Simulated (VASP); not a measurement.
## MgF2 (Sellaite): from the relaxed cell to its vibrations

What lattice, stiffness and vibrations does MgF2 (Sellaite) have at one level of theory? The starting structure is a measured crystal structure from the Crystallography Open Database. All runs use PBEsol.

Method: Kohn-Sham DFT with plane waves and PAW; PBEsol, in VASP 6.6.1.

### 1. The structure

The structure is tetragonal, space group P4_2/mnm (No. 136). The conventional cell has a = 4.621 Å, b = 4.621 Å, c = 3.016 Å, α = 90.00°, β = 90.00°, γ = 90.00°. Nearest to Mg lie 6 F at 1.98 Å. F has 3 Mg at 1.98 Å nearest. Farther neighbours and most contacts between anions are not listed.

As a file:

```xyz
6
Lattice="4.6213 0.0000 0.0000 0.0000 4.6213 0.0000 0.0000 0.0000 3.0159" Properties=species:S:1:pos:R:3 pbc="T T T"
Mg    2.3106    2.3106    1.5079
Mg    0.0000    0.0000    0.0000
F     3.7100    0.9113    1.5079
F     3.2220    3.2220    0.0000
F     0.9113    3.7100    1.5079
F     1.3993    1.3993    0.0000
```

### 2. Relaxation

This run starts from the cell of an earlier relaxation, which isn't shown; the restart sets up the plane waves anew.

Input file INCAR:

```
SYSTEM = MgF2
PREC = Accurate
ENCUT = 560
EDIFF = 1E-07
NELM = 100
ISMEAR = 0
SIGMA = 0.03
LREAL = .FALSE.
ALGO = Normal
GGA = PS
NBANDS = 22
LORBIT = 11
LWAVE = .FALSE.
LCHARG = .FALSE.
KPAR = 8
IBRION = 2
NSW = 50
ISIF = 3
EDIFFG = -0.002
```

Input file POSCAR:

```
MgF2
1.0
    4.6254960444      0.0000000000      0.0000000000
    0.0000000000      4.6254960444      0.0000000000
    0.0000000000      0.0000000000      3.0552079551
Mg F
2 4
Direct
    0.5000000000      0.5000000000      0.5000000000
    0.0000000000      0.0000000000      0.0000000000
    0.8032648882      0.1967351118      0.5000000000
    0.6967351118      0.6967351118      0.0000000000
    0.1967351118      0.8032648882      0.5000000000
    0.3032648882      0.3032648882      0.0000000000
```

Input file KPOINTS:

```
Automatic mesh
0
Gamma
6 6 8
0 0 0
```

Potentials, in the order of the species: Mg and F (PBE family, release 64).

On the command line:

```sh
$ mpirun -np 8 vasp_std
```

The program printed:

```text
[banner, memory and clock lines left out]
running    8 mpi-ranks, on    1 nodes
 distrk:  each k-point on    1 cores,    8 groups
 distr:  one band on    1 cores,    1 groups

 POSCAR found type information on POSCAR MgF
 POSCAR found :  2 types and       6 ions
|                                                                             |
|           W    W    AA    RRRRR   N    N  II  N    N   GGGG   !!!           |
|           W    W   A  A   R    R  NN   N  II  NN   N  G    G  !!!           |
|           W    W  A    A  R    R  N N  N  II  N N  N  G       !!!           |
|           W WW W  AAAAAA  RRRRR   N  N N  II  N  N N  G  GGG   !            |
|           WW  WW  A    A  R   R   N   NN  II  N   NN  G    G                |
|           W    W  A    A  R    R  N    N  II  N    N   GGGG   !!!           |
|                                                                             |
|     For optimal performance we recommend to set                             |
|       NCORE = 2 up to number-of-cores-per-socket                            |
|     NCORE specifies how many cores store one orbital (NPAR=cpu/NCORE).      |
|     This setting can greatly improve the performance of VASP for DFT.       |
|     The default, NCORE=1 might be grossly inefficient on modern             |
|     multi-core architectures or massively parallel machines. Do your        |
|     Unfortunately you need to use the default for GW and RPA                |
|     calculations (for HF NCORE is supported but not extensively tested      |
|     yet).                                                                   |
|                                                                             |

|                                                                             |
|               ----> ADVICE to this user running VASP <----                  |
|                                                                             |
|     You enforced a specific xc type in the INCAR file but a different       |
|     [... a line on the potential file left out ...]
|     I HOPE YOU KNOW WHAT YOU ARE DOING!                                     |
|                                                                             |

 LDA part: xc-table for (Slater+PW92), standard interpolation
 POSCAR, INCAR and KPOINTS ok, starting setup
 FFT: planning ... GRIDC
 FFT: planning ... GRID_SOFT
 FFT: planning ... GRID
 WAVECAR not read
 entering main loop
       N       E                     dE             d eps       ncg     rms          rms(c)
DAV:   1     0.194211668621E+03    0.19421E+03   -0.18838E+04  2312   0.145E+03
DAV:   2    -0.253194821552E+02   -0.21953E+03   -0.21275E+03  2892   0.322E+02
DAV:   3    -0.346941294842E+02   -0.93746E+01   -0.93438E+01  2704   0.663E+01
DAV:   4    -0.347505146881E+02   -0.56385E-01   -0.56380E-01  2476   0.592E+00
DAV:   5    -0.347508168005E+02   -0.30211E-03   -0.30210E-03  2704   0.431E-01    0.900E+00
DAV:   6    -0.325883376246E+02    0.21625E+01   -0.78444E+00  2584   0.209E+01    0.295E+00
DAV:   7    -0.325869838536E+02    0.13538E-02   -0.80584E-02  2266   0.205E+00    0.184E+00
DAV:   8    -0.326025115062E+02   -0.15528E-01   -0.43040E-02  2554   0.236E+00    0.183E-01
DAV:   9    -0.326030063544E+02   -0.49485E-03   -0.33059E-03  2602   0.416E-01    0.801E-02
DAV:  10    -0.326031307233E+02   -0.12437E-03   -0.27014E-04  2560   0.142E-01    0.135E-02
DAV:  11    -0.326031307643E+02   -0.40983E-07   -0.17552E-05  2596   0.337E-02    0.333E-03
DAV:  12    -0.326031312641E+02   -0.49982E-06   -0.15883E-06  2590   0.102E-02    0.198E-03
DAV:  13    -0.326031311973E+02    0.66821E-07   -0.44921E-07  2648   0.538E-03
   1 F= -.32603131E+02 E0= -.32603131E+02  d E =-.326031E+02
 curvature:   0.00 expect dE= 0.000E+00 dE for cont linesearch  0.000E+00
 trial: gam= 0.00000 g(F)=  0.910E-10 g(S)=  0.186E-05 ort = 0.000E+00 (trialstep = 0.100E+01)
 search vector abs. value=  0.186E-05
 reached required accuracy - stopping structural energy minimisation
```

It took 13 s on 8 MPI ranks of AMD EPYC 7R43, shared host; peak memory 1.5 GiB; 96 s of CPU time.

Lines that name or quote the potential files are left out of all logs, and their timing lines are given in words.

Parts of OUTCAR (step 2):

```text
ion  position               nearest neighbor table
   1  0.500  0.500  0.500-   3 1.98   5 1.98   4 2.00   6 2.00   4 2.00   6 2.00   2 3.61   2 3.61
                             2 3.61   2 3.61   2 3.61   2 3.61   2 3.61   2 3.61
   2  0.000  0.000  0.000-   4 1.98   6 1.98   5 2.00   3 2.00   3 2.00   5 2.00   1 3.61   1 3.61
                             1 3.61   1 3.61   1 3.61   1 3.61   1 3.61   1 3.61
   3  0.803  0.197  0.500-   1 1.98   2 2.00   2 2.00
   4  0.697  0.697  0.000-   2 1.98   1 2.00   1 2.00
   5  0.197  0.803  0.500-   1 1.98   2 2.00   2 2.00
   6  0.303  0.303  0.000-   2 1.98   1 2.00   1 2.00

  LATTYP: Found a simple tetragonal cell.
 ALAT       =     4.6254960444
 C/A-ratio  =     0.6605146617

 Subroutine GETGRP returns: Found 16 space group operations
 (whereof  8 operations were pure point group operations)

The static configuration has the point symmetry D_2h.
 The point group associated with its full space group is D_4h.

 Found     50 irreducible k-points:

   k-points           NKPTS =     50   k-points in BZ     NKDIM =     50   number of bands    NBANDS=     22

   dimension x,y,z NGX =    36 NGY =   36 NGZ =   24
   dimension x,y,z NGXF=    72 NGYF=   72 NGZF=   48

   ENCUT  =  560.0 eV  41.16 Ry    6.42 a.u.   8.93  8.93  5.90*2*pi/ulx,y,z

   NELECT =      32.0000    total number of electrons

 k-points in reciprocal lattice and weights: Automatic mesh
   0.00000000  0.00000000  0.00000000       0.003
   0.16666667  0.00000000  0.00000000       0.014
   0.33333333  0.00000000  0.00000000       0.014
   0.50000000  0.00000000  0.00000000       0.007
   0.16666667  0.16666667  0.00000000       0.014
   0.33333333  0.16666667  0.00000000       0.028
   0.50000000  0.16666667  0.00000000       0.014
   0.33333333  0.33333333  0.00000000       0.014
   0.50000000  0.33333333  0.00000000       0.014
[...]
0.50000000  0.33333333  0.50000000       0.014
   0.50000000  0.50000000  0.50000000       0.003

 average (electrostatic) potential at core
       1 -37.6709       2 -37.6709       3 -77.3352       4 -77.3352       5 -77.3352
       6 -77.3352

 E-fermi :  -1.1869

 k-point     1 :       0.0000    0.0000    0.0000
  band No.  band energies     occupation
    ...
     12      -2.5508      2.00000
     13      -2.0504      2.00000
     14      -1.6319      2.00000
     15      -1.6319      2.00000
     16      -1.3097      2.00000
     17       5.6033      0.00000
     18      10.7213      0.00000
     19      10.7213      0.00000
     20      12.2040      0.00000
     21      12.9343      0.00000
    ...

 k-point     2 :       0.1667    0.0000    0.0000
  band No.  band energies     occupation
    ...
     12      -2.5179      2.00000
     13      -2.0841      2.00000
     14      -1.8801      2.00000
     15      -1.6533      2.00000
     16      -1.3789      2.00000
     17       5.9546      0.00000
     18      10.2390      0.00000
     19      10.8994      0.00000
     20      12.3098      0.00000
     21      13.2266      0.00000
    ...

 k-point     3 :       0.3333    0.0000    0.0000
  band No.  band energies     occupation
    ...
     12      -2.4611      2.00000
     13      -2.4273      2.00000
     14      -2.1765      2.00000
     15      -1.6987      2.00000
     16      -1.5522      2.00000
     17       6.8534      0.00000
     18       9.2173      0.00000
     19      11.3839      0.00000
     20      12.3295      0.00000
     21      13.7345      0.00000
    ...

  Total        0.0101649      0.0101649      0.0049534      0.0000000      0.0000000      0.0000000
  in kB        0.2491484      0.2491484      0.1214109      0.0000000      0.0000000      0.0000000
  external PRESSURE =       0.2065692 kB  Pullay stress =       0.0000000 kB

  energy-cutoff  :      560.00
  volume of cell :       65.37
      direct lattice vectors                 reciprocal lattice vectors
     4.625496044  0.000000000  0.000000000     0.216193029  0.000000000  0.000000000
     0.000000000  4.625496044  0.000000000     0.000000000  0.216193029  0.000000000
     0.000000000  0.000000000  3.055207955     0.000000000  0.000000000  0.327309962

 POSITION                                       TOTAL-FORCE (eV/Angst)
 -----------------------------------------------------------------------------------
      2.31275      2.31275      1.52760         0.000000     -0.000000     -0.000000
      0.00000      0.00000      0.00000         0.000000     -0.000000     -0.000000
      3.71550      0.91000      1.52760         0.000015     -0.000015      0.000000
      3.22275      3.22275      0.00000        -0.000015     -0.000015      0.000000
      0.91000      3.71550      1.52760        -0.000015      0.000015     -0.000000
      1.40275      1.40275      0.00000         0.000015      0.000015     -0.000000
 -----------------------------------------------------------------------------------
    total drift:                                0.000000      0.000000      0.000000

  FREE ENERGIE OF THE ION-ELECTRON SYSTEM (eV)
  ---------------------------------------------------
  free  energy   TOTEN  =       -32.6031311973 eV

  energy  without entropy=      -32.6031311973  energy(sigma->0) =      -32.60313120

 reached required accuracy - stopping structural energy minimisation

 total charge
# of ion       s       p       d       tot
------------------------------------------
    1        0.126   0.160   0.078   0.364
    2        0.126   0.160   0.078   0.364
    3        1.725   4.418   0.000   6.143
    4        1.725   4.418   0.000   6.143
    5        1.725   4.418   0.000   6.143
    6        1.725   4.418   0.000   6.143
--------------------------------------------------
tot          7.153  17.990   0.156  25.298

[... 3 further parts left out ...]
```

CONTCAR:

```
MgF2
   1.00000000000000
     4.6254960444000002    0.0000000000000000    0.0000000000000000
     0.0000000000000000    4.6254960444000002    0.0000000000000000
     0.0000000000000000    0.0000000000000000    3.0552079551000002
  Mg              F
     2     4
Direct
     0.5000000000000000    0.5000000000000000    0.5000000000000000
     0.0000000000000000    0.0000000000000000    0.0000000000000000
     0.8032648881999975    0.1967351118000025    0.5000000000000000
     0.6967351118000025    0.6967351118000025    0.0000000000000000
     0.1967351118000025    0.8032648881999975    0.5000000000000000
     0.3032648881999975    0.3032648881999975    0.0000000000000000
```

The PAW data sets were made with PBE, which is usual practice but a small mismatch for other functionals. The run keeps the 16 symmetry operations of its start, so it cannot find a distortion of lower symmetry.

The relaxed cell holds 10.894 Å³ an atom, with a = 4.625 Å (+0.1 % against the database cell) and c = 3.055 Å (+1.3 % against the database cell). Pressures at 0.985 and 1.015 times this volume, from two more relaxations that aren't shown, give a bulk modulus of 102.2 GPa.

### 3. Elastic constants

Input file INCAR:

```
SYSTEM = MgF2
PREC = Accurate
ENCUT = 800
EDIFF = 1E-08
NELM = 100
ISMEAR = 0
SIGMA = 0.03
LREAL = .FALSE.
ALGO = Normal
GGA = PS
NBANDS = 22
LORBIT = 11
LWAVE = .FALSE.
LCHARG = .FALSE.
KPAR = 8
IBRION = 6
NFREE = 2
POTIM = 0.015
ISIF = 3
NSW = 1
```

POSCAR is that of step 2.

KPOINTS is that of step 2.

On the command line:

```sh
$ mpirun -np 8 vasp_std
```

The program printed:

```text
[banner, memory and clock lines left out]
running    8 mpi-ranks, on    1 nodes
[...]
[... a notice as in an earlier step ...]

 [... a notice as in an earlier step ...]

 LDA part: xc-table for (Slater+PW92), standard interpolation
 POSCAR, INCAR and KPOINTS ok, starting setup
[...]
entering main loop
       N       E                     dE             d eps       ncg     rms          rms(c)
DAV:   1     0.244411794525E+03    0.24441E+03   -0.22477E+04  2264   0.193E+03
DAV:   2    -0.218669947819E+02   -0.26628E+03   -0.25378E+03  2810   0.367E+02
DAV:   3    -0.346714358353E+02   -0.12804E+02   -0.12757E+02  2722   0.793E+01
DAV:   4    -0.347613096396E+02   -0.89874E-01   -0.89864E-01  2506   0.741E+00
[...]
DAV:  12    -0.326207367463E+02   -0.64942E-06   -0.13253E-06  2644   0.944E-03    0.187E-03
DAV:  13    -0.326207366864E+02    0.59876E-07   -0.40988E-07  2656   0.518E-03    0.843E-04
DAV:  14    -0.326207366907E+02   -0.42419E-08   -0.40726E-08  2480   0.162E-03
[...]
2 F= -.32614940E+02 E0= -.32614940E+02  d E =-.461752E-23
   3 F= -.32613356E+02 E0= -.32613356E+02  d E =-.232072E-16
   4 F= -.32614940E+02 E0= -.32614940E+02  d E =-.461877E-23
   5 F= -.32613356E+02 E0= -.32613356E+02  d E =-.232078E-16
   6 F= -.32611777E+02 E0= -.32611777E+02  d E =-.235198E-11
   7 F= -.32610069E+02 E0= -.32610069E+02  d E =-.167051E-33
   8 F= -.32616244E+02 E0= -.32616244E+02  d E =-.645344E-13
   9 F= -.32616244E+02 E0= -.32616244E+02  d E =-.644868E-13
  10 F= -.32617725E+02 E0= -.32617725E+02  d E =-.945339E-12
  11 F= -.32617725E+02 E0= -.32617725E+02  d E =-.948408E-12
  12 F= -.32617724E+02 E0= -.32617724E+02  d E =-.862135E-12
  13 F= -.32617724E+02 E0= -.32617724E+02  d E =-.862970E-12
  14 F= -.32619476E+02 E0= -.32619476E+02  d E =-.271093E-11
  15 F= -.32619476E+02 E0= -.32619476E+02  d E =-.272537E-11
  16 F= -.32619720E+02 E0= -.32619720E+02  d E =-.620173E-12
  17 F= -.32619720E+02 E0= -.32619720E+02  d E =-.619914E-12
  18 F= -.32619898E+02 E0= -.32619898E+02  d E =-.630425E-13
  19 F= -.32619884E+02 E0= -.32619884E+02  d E =-.444568E-12
  20 F= -.32620052E+02 E0= -.32620052E+02  d E =-.678282E-12
  21 F= -.32620052E+02 E0= -.32620052E+02  d E =-.678984E-12
 Finite differences progress:
  Degree of freedom:  10/ 10
  Displacement:        2/  2
  Total:              20/ 20
```

Wall time 8.9 min (8 MPI ranks); peak memory 4.4 GiB.

Parts of OUTCAR (step 3):

```text
  Total        0.0469521      0.0469521      0.0377295     -0.0013621      0.0396590     -0.0396590
  in kB        1.1508232      1.1508232      0.9247705     -0.0333848      0.9720636     -0.9720639
  external PRESSURE =       1.0754723 kB  Pullay stress =       0.0000000 kB

 POSITION                                       TOTAL-FORCE (eV/Angst)
 -----------------------------------------------------------------------------------
      2.31275      2.31275      1.52760         0.000213     -0.000213     -0.003778
      0.00000      0.00000      0.00000         0.001934     -0.001934     -0.062157
      3.71550      0.91000      1.51260        -0.001682      0.001682      0.091323
      3.22275      3.22275      0.00000        -0.000463     -0.000474     -0.014103
      0.91000      3.71550      1.52760        -0.000476      0.000476      0.002819
      1.40275      1.40275      0.00000         0.000474      0.000463     -0.014103
 -----------------------------------------------------------------------------------
    total drift:                               -0.000187      0.000187      0.000219

  FREE ENERGIE OF THE ION-ELECTRON SYSTEM (eV)
  ---------------------------------------------------
  free  energy   TOTEN  =       -32.6200522568 eV

  energy  without entropy=      -32.6200522568  energy(sigma->0) =      -32.62005226

[... 1 part as in an earlier step ...]

[... 2 further parts left out ...]
[key lines of the parts left out:]
E-fermi :  -1.1884
```

The last energy, forces and stress in OUTCAR belong to the last displaced cell, not to that of POSCAR.

The elastic tensor has C11 = 139.3, C12 = 92.9, C44 = 54.1 GPa, among others; its Hill averages are a bulk modulus of 102.9 and a shear modulus of 52.8 GPa.

(Continued in part 2 of 2.)

[Lines on the potential files, build, host, timing and source positions are cut from VASP's logs without a mark.]

[Logs are printed without paths, hosts, clocks, repeated set-up lines and the standing remarks that a program may print on its own settings, such as how far it seeks lower states.]

[Hosts, paths, dates, database ids (printed as entryN), source tags and the programs' standing remarks are cut or masked in the printed files.]
